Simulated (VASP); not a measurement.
# B16N15 (a cell with a defect) in VASP: further runs, part 2 of 2

VASP 6.6.1. The steps go on from the part before.

## Step 5: Single point, LDA

INCAR

```
PREC     = Accurate       # precision mode
ENCUT    = 520            # plane-wave cutoff, eV
EDIFF    = 1E-6           # SCF threshold, eV
ISMEAR   = -1             # smearing method
SIGMA    = 0.01           # smearing width, eV
LREAL    = Auto         
LASPH    = T              # aspherical terms in the spheres
NELM     = 120            # most SCF steps
ALGO     = Normal         # electronic algorithm
ISIF     = 2              # what is computed and relaxed
LWAVE    = F              # write WAVECAR
LCHARG   = T              # write CHGCAR
LELF     = T              # ELF
LVHAR    = T            
NELECT   = 120.0        
NBANDS   = 82             # bands
GGA_COMPAT= F
```

KPOINTS

```
Automatic mesh
0
Gamma
  1 1 1
  0.25 0.25 0.25
```

POSCAR

```
B16N15
1.0
   -3.6241103800      3.6241103800     -3.6241103800
    3.6241103800      3.6241103800      3.6241103800
    3.6241103800     -3.6241103800     -3.6241103800
B N
16 15
Direct
    0.0005902400      0.0026180900     -0.0556363100
    0.0005834400      0.2555467400      0.7469263900
    0.0005771800      0.4966252000      0.5059256500
    0.0005533300      0.6940104200      0.2529356900
    0.2534988000      0.0025999700      0.7468946600
    0.3091607700      0.3112596600      0.5615755000
    0.2535142400      0.4966057900      0.2529634600
    0.2416042300      0.7496934600      0.0000596400
    0.4944847400      0.0026123600      0.5059072900
    0.4945217600      0.2555703800      0.2529800600
    0.5066291400      0.5086488900      0.0119358500
    0.5066497700      0.7616266700      0.7590409200
    0.6919879300      0.0026214600      0.2529986400
    0.7476226600      0.2436293300      0.0000072200
    0.7595569600      0.5086487300      0.7590074500
    0.7476400300      0.7496450600      0.4939678900
    0.4976363400      0.2527899900      0.5031229200
    0.0005797500      0.2495416600      0.0028272100
    0.0005888400      0.5026133400      0.7529539400
    0.0005602100      0.7524603700      0.4998870200
    0.2474918000      0.0026206200      0.0027931600
    0.2507150900      0.2527664600      0.7500274900
    0.2507422500      0.4997354800      0.5031357600
    0.2474893900      0.7524742300      0.2529530600
    0.5005923600      0.0026253200      0.7529966500
    0.5005437300      0.5026147600      0.2529509500
    0.5035426700      0.7557089000      0.0060649700
    0.7504053300      0.0026313300      0.4999014800
    0.7504126400      0.2495477100      0.2529790000
    0.7536270200      0.5054940900      0.0060193700
    0.7536760400      0.7557006900      0.7558901600
```

Launch:

```
> cat potpaw_LDA.64/B/POTCAR potpaw_LDA.64/N/POTCAR > POTCAR
> mpirun -np 1 vasp_std > vasp.out
```

Wall time 37 s (1 thread of Intel Xeon 6975P-C (Granite Rapids), shared host); peak memory 0.25 GiB.

It converged, with:

* Free energy: -319.2652 eV
* Largest force: 0.051 eV/Å

Forces on the atoms (eV/Å):
```
B   -0.025  0.026  0.027
B    0.000  0.001  0.004
B   -0.008 -0.004 -0.003
B   -0.026 -0.028 -0.029
B    0.002  0.002 -0.001
B    0.021  0.026 -0.027
B   -0.003 -0.005 -0.004
B   -0.003  0.001  0.007
B    0.000  0.004  0.000
B   -0.002 -0.002  0.003
B    0.005  0.001  0.000
B   -0.001  0.002 -0.003
B    0.026 -0.023  0.030
B    0.002 -0.003 -0.007
B    0.001  0.005 -0.002
B    0.006  0.002  0.006
N    0.029  0.025 -0.028
N   -0.029  0.028  0.029
N    0.007 -0.002 -0.002
N   -0.034 -0.024 -0.025
N   -0.027  0.027  0.025
N    0.026  0.029 -0.028
N    0.029  0.027 -0.027
N   -0.024 -0.033 -0.028
N   -0.002 -0.001  0.008
N   -0.002  0.004 -0.004
N    0.030 -0.030  0.028
N    0.024 -0.031  0.025
N    0.027 -0.028  0.028
N   -0.025 -0.023 -0.030
N   -0.027  0.026  0.028
```

Levels at points of the mesh, in eV from the Fermi level:
```
           k point  band 56  band 57  band 58  band 59  band 60  band 61  band 62  band 63  band 64  band 65
(0.25, 0.25, 0.25)    -0.47    -0.47    -0.29    -0.29    -0.29     2.70     5.65     5.65     5.66     8.27
```

Caveat: the k points lie up to 1.23 Å⁻¹ apart; the cell carries a net charge on a neutralising background, which shifts energy and pressure; the cell is charged against a uniform background, so pressure and absolute levels hang on convention.

## Step 6: Single point, r2SCAN

POSCAR

```
B16N15
1.0
   -3.6241103800      3.6241103800     -3.6241103800
    3.6241103800      3.6241103800      3.6241103800
    3.6241103800     -3.6241103800     -3.6241103800
B N
16 15
Direct
    0.0053054100      0.0088735800      0.0062846300
   -0.0067698200      0.2498962900      0.7531868300
   -0.0067675700      0.5028364800      0.5002478600
    0.0053078100      0.7559355000      0.2592249000
    0.2463301700     -0.0030425600      0.7412721900
    0.1907042100      0.2498961100      0.5002470800
    0.2463301500      0.4909197900      0.2473084900
    0.2582462900      0.7559332900      0.0062853400
    0.4992697800     -0.0586697500      0.5002467600
    0.4992694700      0.2498964200      0.1916846700
    0.4992692400      0.5028353000     -0.0057911100
    0.4992683200      0.7438584400      0.7531870100
    0.7402916300     -0.0030429600      0.2473085300
    0.7522084000      0.2498965000     -0.0057892400
    0.8078330200      0.5584602000      0.8088115300
    0.7522096900      0.7438594400      0.5002471500
    0.0021882000      0.0029866900      0.2533364700
   -0.0007328500      0.2498970300      0.0002468100
   -0.0036485700      0.5000674000      0.7504191600
   -0.0007295100      0.7498976800      0.5002475400
    0.2523580100      0.0029853600      0.0031657200
    0.2490980400      0.2498966900      0.7471587400
    0.2490963700      0.4968067600      0.5002470500
    0.2523599300      0.7528172900      0.2533377000
    0.4992688800     -0.0002751900      0.7471574700
    0.4992703000      0.4968066400      0.2500788400
    0.4992696000      0.7498954300      0.0002469400
    0.7461802800     -0.0002753600      0.5002476500
    0.7461803800      0.2498974500      0.2500794500
    0.7494399100      0.5000672700     -0.0026721700
    0.7494411700      0.7469791800      0.7504190900
```

INCAR.step1

```
ALGO = Normal
EDIFF = 1E-5
ENCUT = 580
GGA = PE
GGA_COMPAT = F
ISMEAR = -1
LASPH = T
LCHARG = F
LREAL = Auto
LWAVE = T
NBANDS = 82
NELECT = 120.0
NELM = 120
PREC = Accurate
SIGMA = 0.01
```

INCAR.step2

```
ALGO = Normal
EDIFF = 1E-6
ENCUT = 580
GGA_COMPAT = F
ISIF = 2
ISMEAR = -1
ISTART = 1
LASPH = T
LCHARG = T
LELF = T
LMIXTAU = T
LREAL = Auto
LVHAR = T
LWAVE = F
METAGGA = R2SCAN
NBANDS = 82
NELECT = 120.0
NELM = 120
PREC = Accurate
SIGMA = 0.01
```

KPOINTS is that of step 5.

Potentials or basis: VASP PAW PBE potentials, release 64 (B, N).

Launch:

```
> cat potpaw_PBE.64/B/POTCAR potpaw_PBE.64/N/POTCAR > POTCAR
> cp INCAR.step1 INCAR
> mpirun -np 1 vasp_std > vasp.out
> cp INCAR.step2 INCAR
> mpirun -np 1 vasp_std > vasp.out
```

Run time: 1.9 min. Hardware: 1 thread of Intel Xeon 6975P-C (Granite Rapids), shared host; peak memory 0.38 GiB.

It converged, with:

| Property | Result |
| --- | --- |
| Free energy | -316.0272 eV |
| Largest force | 0.079 eV/Å |

Forces on the atoms (eV/Å):
```
B    0.038  0.038  0.017
B    0.038 -0.038 -0.017
B    0.038  0.017  0.038
B    0.038 -0.017 -0.038
B   -0.038 -0.017  0.038
B   -0.037  0.037 -0.037
B   -0.038 -0.038  0.017
B   -0.017  0.038 -0.038
B    0.037  0.037  0.037
B    0.037 -0.037 -0.037
B    0.017  0.038  0.038
B    0.017 -0.038 -0.038
B   -0.017 -0.038  0.038
B   -0.038  0.038 -0.017
B   -0.037 -0.037  0.037
B   -0.038  0.017 -0.038
N    0.075  0.018 -0.018
N    0.000  0.000  0.000
N    0.075 -0.018  0.018
N    0.000  0.000  0.000
N    0.018  0.075 -0.018
N   -0.018  0.018  0.075
N   -0.018 -0.075 -0.018
N    0.018  0.018 -0.075
N   -0.075  0.018  0.018
N   -0.075 -0.018 -0.018
N    0.000  0.000  0.000
N    0.018 -0.075  0.018
N    0.018 -0.018  0.075
N   -0.018  0.075  0.018
N   -0.018 -0.018 -0.075
```

Levels at points of the mesh, in eV from the Fermi level:
```
           k point  band 56  band 57  band 58  band 59  band 60  band 61  band 62  band 63  band 64  band 65
(0.25, 0.25, 0.25)    -0.50    -0.50    -0.31    -0.31    -0.31     3.29     6.45     6.45     6.45     9.06
```

Caveat: the k points lie up to 1.23 Å⁻¹ apart; the cell carries a net charge on a neutralising background, which shifts energy and pressure; the cell is charged against a uniform background, so pressure and absolute levels hang on convention; the PAW data sets were made with another functional, which shifts forces and pressure a little.
